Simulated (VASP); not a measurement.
# The (0 0 1) face of TiMo: relaxation and electronic structure, part 3 of 3

How does the (0 0 1) face of TiMo behave as a surface? The start is a computed cell from the Materials Project.

VASP 6.6.1; PBEsol; plane waves and PAW (Mo, Ti).

So far. Step 2 (Surface relaxation): The run ended after 14 ionic steps, 0.085 eV below its first step, once the forces on the free atoms met EDIFFG = -0.03. Step 3 (Vacuum level and density of states): The vacuum level lies 4.92 eV above the Fermi level at the upper face; the two faces differ by 0.04 eV, the step that the slab's dipole of -0.002 e·Å makes.

## Step 4: Tunnelling image, filled states within 1 eV

A partial density over this window, at constant height above the top atom, is the Tersoff-Hamann picture of a tunnelling image.

Input file INCAR:

```
SYSTEM = Ti2Mo3
PREC = Normal
ENCUT = 300
EDIFF = 1E-05
NELM = 120
ISMEAR = 1
SIGMA = 0.1
LREAL = .FALSE.
ALGO = Fast
GGA = PS
NBANDS = 28
LWAVE = .FALSE.
LCHARG = .FALSE.
ISTART = 1
LPARD = .TRUE.
NBMOD = -3
EINT = -1 0
LSEPB = .FALSE.
LSEPK = .FALSE.
```

Input file POSCAR:

```
Ti2Mo3
1.0
    2.8479936316      0.0000000000      0.0000000000
   -1.0646527624      2.6415113517      0.0000000000
    0.0000000000      0.0000000000     23.5014430068
Mo Ti
3 2
Direct
    0.0000000000      0.0000000000      0.3191293400
    0.0000000000      0.0000000000      0.4971421581
    0.0000000000      0.0000000000      0.6701070984
    0.5000000000      0.5000000000      0.4095646700
    0.5000000000      0.5000000000      0.5860307397
```

Input file KPOINTS:

```
Automatic mesh
0
Gamma
7 7 1
0 0 0
```

Potentials, in the order of the species: Mo and Ti (PBE family, release 64).

The run starts from files that an earlier step left in the folder.

On the command line:

```
$ mpirun -np 2 vasp_std
```

The log of the run:

```text
[banner, memory and clock lines left out]
running    2 mpi-ranks, on    1 nodes
 distrk:  each k-point on    2 cores,    1 groups
 distr:  one band on    1 cores,    2 groups

 POSCAR found type information on POSCAR MoTi
 POSCAR found :  2 types and       5 ions
|                                                                             |
|               ----> ADVICE to this user running VASP <----                  |
|                                                                             |
|     You enforced a specific xc type in the INCAR file but a different       |
|     [... a line on the potential file left out ...]
|     I HOPE YOU KNOW WHAT YOU ARE DOING!                                     |
|                                                                             |

 LDA part: xc-table for (Slater+PW92), standard interpolation
 found WAVECAR, reading the header
 POSCAR, INCAR and KPOINTS ok, starting setup
 FFT: planning ... GRIDC
 FFT: planning ... GRID_SOFT
 FFT: planning ... GRID
 reading WAVECAR
 the WAVECAR file was read successfully
Calculating partial charge density.
NDMOD =  -3
Energy range w.r.t. Fermi energy from INCAR:   -1.000   0.000
Efermi =   -0.490
No KPOINTS given: use all of them.

*****************************************************
* Parameters from pardens
*****************************************************

NBMOD is set to  -3
Selected energy range (EINT)   -1.4900  -0.4900
Selected all k-points to calculate charge density.
k-point no.    1; bands inside the range    3
   9  10  11
k-point no.    2; bands inside the range    3
   9  10  11
k-point no.    3; bands inside the range    5
  10  11  12  13  14
k-point no.    4; bands inside the range    2
  10  11
k-point no.    5; bands inside the range    3
  11  12  13
k-point no.    6; bands inside the range    5
  10  11  12  13  14
k-point no.    7; bands inside the range    5
   9  10  11  12  13
k-point no.    8; bands inside the range    5
  11  12  13  14  15
k-point no.    9; bands inside the range    3
  11  12  13
k-point no.   10; bands inside the range    9
   6   7   8   9  10  11  12  13  14
k-point no.   11; bands inside the range    6
  10  11  12  13  14  15
k-point no.   12; bands inside the range    5
  10  11  12  13  14
k-point no.   13; bands inside the range    2
  11  12
k-point no.   14; bands inside the range    3
  11  12  13
k-point no.   15; bands inside the range    3
  10  11  12
k-point no.   16; bands inside the range    2
  10  11
Finished calculating partial charge density.
VASP will stop now.
```

The job ended after 1.2 s (2 MPI ranks of AMD EPYC 7R43, shared host; 1.4 s of CPU time).

OUTCAR, selected parts (step 4):

```text
The static configuration has the point symmetry C_2v.

 Found     16 irreducible k-points:

   NELECT =      26.0000    total number of electrons

[... 8 parts as in an earlier step ...]
```

Local density of states in the window along a and b. Constant height, 2.5 Å above the top atom.

Ten even steps from '_' (3.14 × 1e-3 e/Å³) to '@' (3.22 × 1e-3 e/Å³):
```
________..::==++************######**++--::::....
________..::==++**********########**++==--::::..
..______..--==++******######%%%%####**++==--::::
::......::--++****######%%%%%%%%####**++====--::
--::::----==++**####%%%%%%@@%%%%##****++++++==--
========++++**##%%%%@@@@@@@@%%%%##**********++++
++++++++****##%%%%@@@@@@@@@@%%####******####****
**********##%%%%@@@@@@@@@@%%####################
********####%%@@@@@@@@@@%%##########%%%%%%%%####
********##%%@@@@@@@@@@%%##########%%%%%%%%%%####
******####%%@@@@@@@@%%##****####%%@@@@@@%%####**
******##%%%%@@@@@@%%##******##%%@@@@@@%%%%##****
****####%%@@@@@@%%####****##%%@@@@@@@@%%####****
**####%%%%%%%%%%##########%%@@@@@@@@@@%%##******
**####%%%%%%%%##########%%@@@@@@@@@@%%####******
**####################%%@@@@@@@@@@%%%%##********
++****####******####%%@@@@@@@@@@%%%%##****++++++
==++++**********##%%%%@@@@@@@@%%%%##**++++======
----==++++++****##%%%%@@%%%%%%####**++==----::::
::::--====++**####%%%%%%%%######****++--::......
..::::--==++**####%%%%######******++==--..______
__..::::--==++**########**********++==::..______
__....::::--++**######************++==::..______
______..::--==++******************++==--::..____
```
Columns: along a (fractional) from 0 to 0.958; rows upwards: along b (fractional) from 0 to 0.958.

Partial charge density in the ca plane at fractional y = 0.000, with atoms of Mo within 0.2 Å of it. It is the smooth field of the valence electrons, not physical close to the nuclei.

Ten steps, logarithmic in the rise over the least value, from '0' (0.00 Å⁻³) to '9' (0.47 Å⁻³), each cell a mean:
```
00000000000001246899987654456888865445678999
00000000000001245788876554556777765445667888
00000000000001235677655555555666655555556777
00000000000001235666544445555555555555445566
00000000000001235666654455555556555555555676
00000000000001245678765555555677655545567887
00000000000001246789987554456788765445678998
00000000000001246899987654456899865445689999
```
Columns run along c (16.0 Å, from fractional 0.02 to 0.70 of the cell), rows up along a (2.8 Å). Atoms in or near the plane, at fractional coordinates: Mo at (0.32, 0.00), Mo at (0.50, 0.00), Mo at (0.67, 0.00).

Shared out to the nearest atoms, the partial charge density has 70 % on Mo; its largest share on one atom is 27 % (Mo3), and it takes 4 of the 5 atoms to pass 80 %.

Between its 5th and 95th percentile the partial density varies by a factor of 1.0, which sets the contrast of the image.

## Step 5: Putting the energies together

This step: slab, PBEsol; plane waves and PAW (VASP 6.6.1).

Derived from the runs above.

## Step 6: Slab, other settings

This step: PBEsol; plane waves and PAW (Mo, Ti) (VASP 6.6.1).

The run is repeated with some settings moved, to see what they change.

Input file INCAR:

```
SYSTEM = Ti2Mo3
PREC = Normal
ENCUT = 300
EDIFF = 1E-06
NELM = 120
ISMEAR = 1
SIGMA = 0.3
LREAL = .FALSE.
ALGO = Fast
GGA = PS
NBANDS = 17
LORBIT = 11
LWAVE = .FALSE.
LCHARG = .FALSE.
KPAR = 2
IDIPOL = 3
LDIPOL = .TRUE.
DIPOL = 0.5 0.5 0.496
LVHAR = .TRUE.
LVACPOTAV = .TRUE.
```

Input file POSCAR:

```
Ti2Mo3
1.0
    2.8479936316      0.0000000000      0.0000000000
   -1.0646527624      2.6415113517      0.0000000000
    0.0000000000      0.0000000000     23.5014430068
Mo Ti
3 2
Selective dynamics
Direct
    0.0000000000      0.0000000000      0.3191293400  F F F
    0.0000000000      0.0000000000      0.4971421581  T T T
    0.0000000000      0.0000000000      0.6701070984  T T T
    0.5000000000      0.5000000000      0.4095646700  F F F
    0.5000000000      0.5000000000      0.5860307397  T T T
```

KPOINTS is that of step 4.

On the command line:

```
$ mpirun -np 2 vasp_std
```

The log of the run:

```text
[banner, memory and clock lines left out]
running    2 mpi-ranks, on    1 nodes
 distrk:  each k-point on    1 cores,    2 groups
 distr:  one band on    1 cores,    1 groups

 POSCAR found type information on POSCAR MoTi
 POSCAR found :  2 types and       5 ions
 [... a notice as in an earlier step ...]

 LDA part: xc-table for (Slater+PW92), standard interpolation
 POSCAR, INCAR and KPOINTS ok, starting setup
 FFT: planning ... GRIDC
 FFT: planning ... GRID_SOFT
 FFT: planning ... GRID
 WAVECAR not read
 entering main loop
       N       E                     dE             d eps       ncg     rms          rms(c)
DAV:   1     0.113142702552E+03    0.11314E+03   -0.70935E+03   544   0.797E+02
DAV:   2    -0.297900857536E+02   -0.14293E+03   -0.13923E+03   642   0.209E+02
DAV:   3    -0.542645738800E+02   -0.24474E+02   -0.23813E+02   936   0.790E+01
DAV:   4    -0.554203133013E+02   -0.11557E+01   -0.11283E+01   839   0.189E+01
DAV:   5    -0.554552504689E+02   -0.34937E-01   -0.34830E-01   887   0.287E+00    0.301E+01
RMM:   6    -0.668616133637E+02   -0.11406E+02   -0.88909E+01   876   0.444E+01    0.155E+01
RMM:   7    -0.685916727748E+02   -0.17301E+01   -0.61396E+01   757   0.522E+01    0.175E+01
RMM:   8    -0.997668431095E+02   -0.31175E+02   -0.69528E+01   879   0.579E+01    0.185E+01
RMM:   9    -0.551621964865E+02    0.44605E+02   -0.22885E+01   704   0.283E+01    0.102E+01
RMM:  10    -0.496605796634E+02    0.55016E+01   -0.10289E+01   736   0.136E+01    0.437E+00
RMM:  11    -0.494398480730E+02    0.22073E+00   -0.33877E+00   807   0.796E+00    0.292E+00
RMM:  12    -0.497562371751E+02   -0.31639E+00   -0.11913E+00   698   0.658E+00    0.354E+00
RMM:  13    -0.495633765161E+02    0.19286E+00   -0.55482E-01   794   0.292E+00    0.293E+00
RMM:  14    -0.495857066977E+02   -0.22330E-01   -0.10500E-01   711   0.165E+00    0.296E+00
RMM:  15    -0.494311932164E+02    0.15451E+00   -0.11133E+00   937   0.444E+00    0.217E+00
RMM:  16    -0.493103574893E+02    0.12084E+00   -0.89757E-02   718   0.167E+00    0.100E+00
RMM:  17    -0.493051533105E+02    0.52042E-02   -0.24598E-02   800   0.690E-01    0.851E-01
RMM:  18    -0.492990383592E+02    0.61150E-02   -0.30817E-02   780   0.781E-01    0.684E-01
RMM:  19    -0.493034562528E+02   -0.44179E-02   -0.90174E-03   773   0.480E-01    0.735E-01
RMM:  20    -0.492872084445E+02    0.16248E-01   -0.15685E-02   816   0.550E-01    0.171E-01
RMM:  21    -0.492867119594E+02    0.49649E-03   -0.20690E-03   774   0.215E-01    0.678E-02
RMM:  22    -0.492870749763E+02   -0.36302E-03   -0.45222E-04   758   0.995E-02    0.107E-01
RMM:  23    -0.492868690400E+02    0.20594E-03   -0.34704E-04   788   0.816E-02    0.515E-02
RMM:  24    -0.492869087460E+02   -0.39706E-04   -0.49624E-04   808   0.925E-02    0.530E-02
RMM:  25    -0.492869276991E+02   -0.18953E-04   -0.15215E-04   843   0.517E-02    0.558E-02
RMM:  26    -0.492868449165E+02    0.82783E-04   -0.55721E-05   706   0.397E-02    0.115E-02
RMM:  27    -0.492868673958E+02   -0.22479E-04   -0.13419E-05   682   0.181E-02    0.167E-02
RMM:  28    -0.492868811094E+02   -0.13714E-04   -0.16368E-05   690   0.186E-02    0.470E-03
RMM:  29    -0.492869074109E+02   -0.26301E-04   -0.29323E-06   431   0.988E-03    0.430E-03
RMM:  30    -0.492869175816E+02   -0.10171E-04   -0.34089E-06   467   0.974E-03    0.417E-03
RMM:  31    -0.492869242217E+02   -0.66401E-05   -0.76285E-07   359   0.602E-03    0.318E-03
RMM:  32    -0.492869285647E+02   -0.43430E-05   -0.38077E-07   347   0.393E-03    0.205E-03
RMM:  33    -0.492869296166E+02   -0.10520E-05   -0.19861E-07   320   0.295E-03    0.706E-04
RMM:  34    -0.492869301244E+02   -0.50772E-06   -0.16241E-07   275   0.236E-03
 [... a notice as in an earlier step ...]

|                                                                             |
|               ----> ADVICE to this user running VASP <----                  |
|                                                                             |
|     Your highest band is occupied at some k-points! Unless you are          |
|     performing a calculation for an insulator or semiconductor, without     |
|     unoccupied bands, you have included TOO FEW BANDS!! Please increase     |
|     the parameter NBANDS in file INCAR to ensure that the highest band      |
|     is unoccupied at all k-points. It is always recommended to include      |
|     a few unoccupied bands to accelerate the convergence of                 |
|     molecular-dynamics runs (even for insulators or semiconductors),        |
|     since the presence of unoccupied bands improves wavefunction            |
|     prediction and helps to suppress 'band-crossings'.                      |
|                                                                             |

   1 F= -.49286930E+02 E0= -.49287901E+02  d E =0.291345E-02
```

Wall time 12 s (2 MPI ranks); peak memory 0.23 GiB.

Parts of OUTCAR (step 6):

```text
   k-points           NKPTS =     16   k-points in BZ     NKDIM =     16   number of bands    NBANDS=     17

   NELECT =      26.0000    total number of electrons

 dipolmoment           0.000000      0.000000     -0.001767 electrons x Angstroem

 E-fermi :  -0.4997

 k-point     1 :       0.0000    0.0000    0.0000
  band No.  band energies     occupation
    ...
      8      -1.7356      2.00000
      9      -1.0353      2.02999
     10      -0.8217      2.06235
     11      -0.7941      2.04623
     12      -0.4072      0.50474
     13       0.2530     -0.00223
     14       0.6811     -0.00000
     15       0.7359     -0.00000
     16       1.1465     -0.00000
     17       2.0973     -0.00000

  Total       -8.8326682     -8.5368627     -1.6134758      0.3669617      0.0000000      0.0000000
  in kB      -80.0417316    -77.3611391    -14.6213343      3.3254107      0.0000000      0.0000000
  external PRESSURE =     -57.3414017 kB  Pullay stress =       0.0000000 kB

 POSITION                                       TOTAL-FORCE (eV/Angst)
 -----------------------------------------------------------------------------------
      0.00000      0.00000      7.50000         0.000000      0.000000      0.640828
      0.00000      0.00000     11.68356         0.000000      0.000000     -0.029957
      0.00000      0.00000     15.74848         0.000000      0.000000     -0.010999
      0.89167      1.32076      9.62536         0.000000      0.000000     -0.607930
      0.89167      1.32076     13.77257        -0.000000      0.000000      0.008058
 -----------------------------------------------------------------------------------
    total drift:                                0.000000      0.000000      0.000365

  FREE ENERGIE OF THE ION-ELECTRON SYSTEM (eV)
  ---------------------------------------------------
  free  energy   TOTEN  =       -49.2869301244 eV

  energy  without entropy=      -49.2898435785  energy(sigma->0) =      -49.28790128

 vacuum level on the upper side and lower side of the slab         4.426         4.468

[... 7 parts as in an earlier step ...]

[... 9 further parts left out ...]
```

Settings moved on purpose: SIGMA = 0.3 and NBANDS = 17. The run ended without an error; the comparison shows what it cost.

Side by side:

```tsv
quantity	this run	the run it repeats	difference
energy at zero smearing (eV)	-49.288	-49.292	0.00417
free energy (TOTEN) (eV)	-49.287	-49.290	0.00294
Fermi energy (eV)	-0.4997	-0.49	-0.00970
electronic cycles	34	33	1
```

The total energy moves by 0.8 meV an atom.

## Step 7: What came out

* work function of the slab: 4.92 eV

The work function is 4.92 eV at the upper face and 4.96 eV at the lower, which was held as cut. The slab's composition differs from the bulk's (TiMo). The atom that ends on top (Mo) moved inwards by 0.25 Å. The cell in the plane was kept as given and was not relaxed here.

[Lines on the potential files, build, host, timing and source positions are cut from VASP's logs without a mark.]

[Logs are printed without paths, hosts, clocks, repeated set-up lines and the standing remarks that a program may print on its own settings, such as how far it seeks lower states.]

[Hosts, paths, dates, database ids (printed as entryN), source tags and the programs' standing remarks are cut or masked in the printed files.]

[In band tables of VASP the shares of atoms and orbitals are scaled to a sum of 1 inside the atoms' spheres.]

[Runs that stopped without an error message from VASP are left out.]
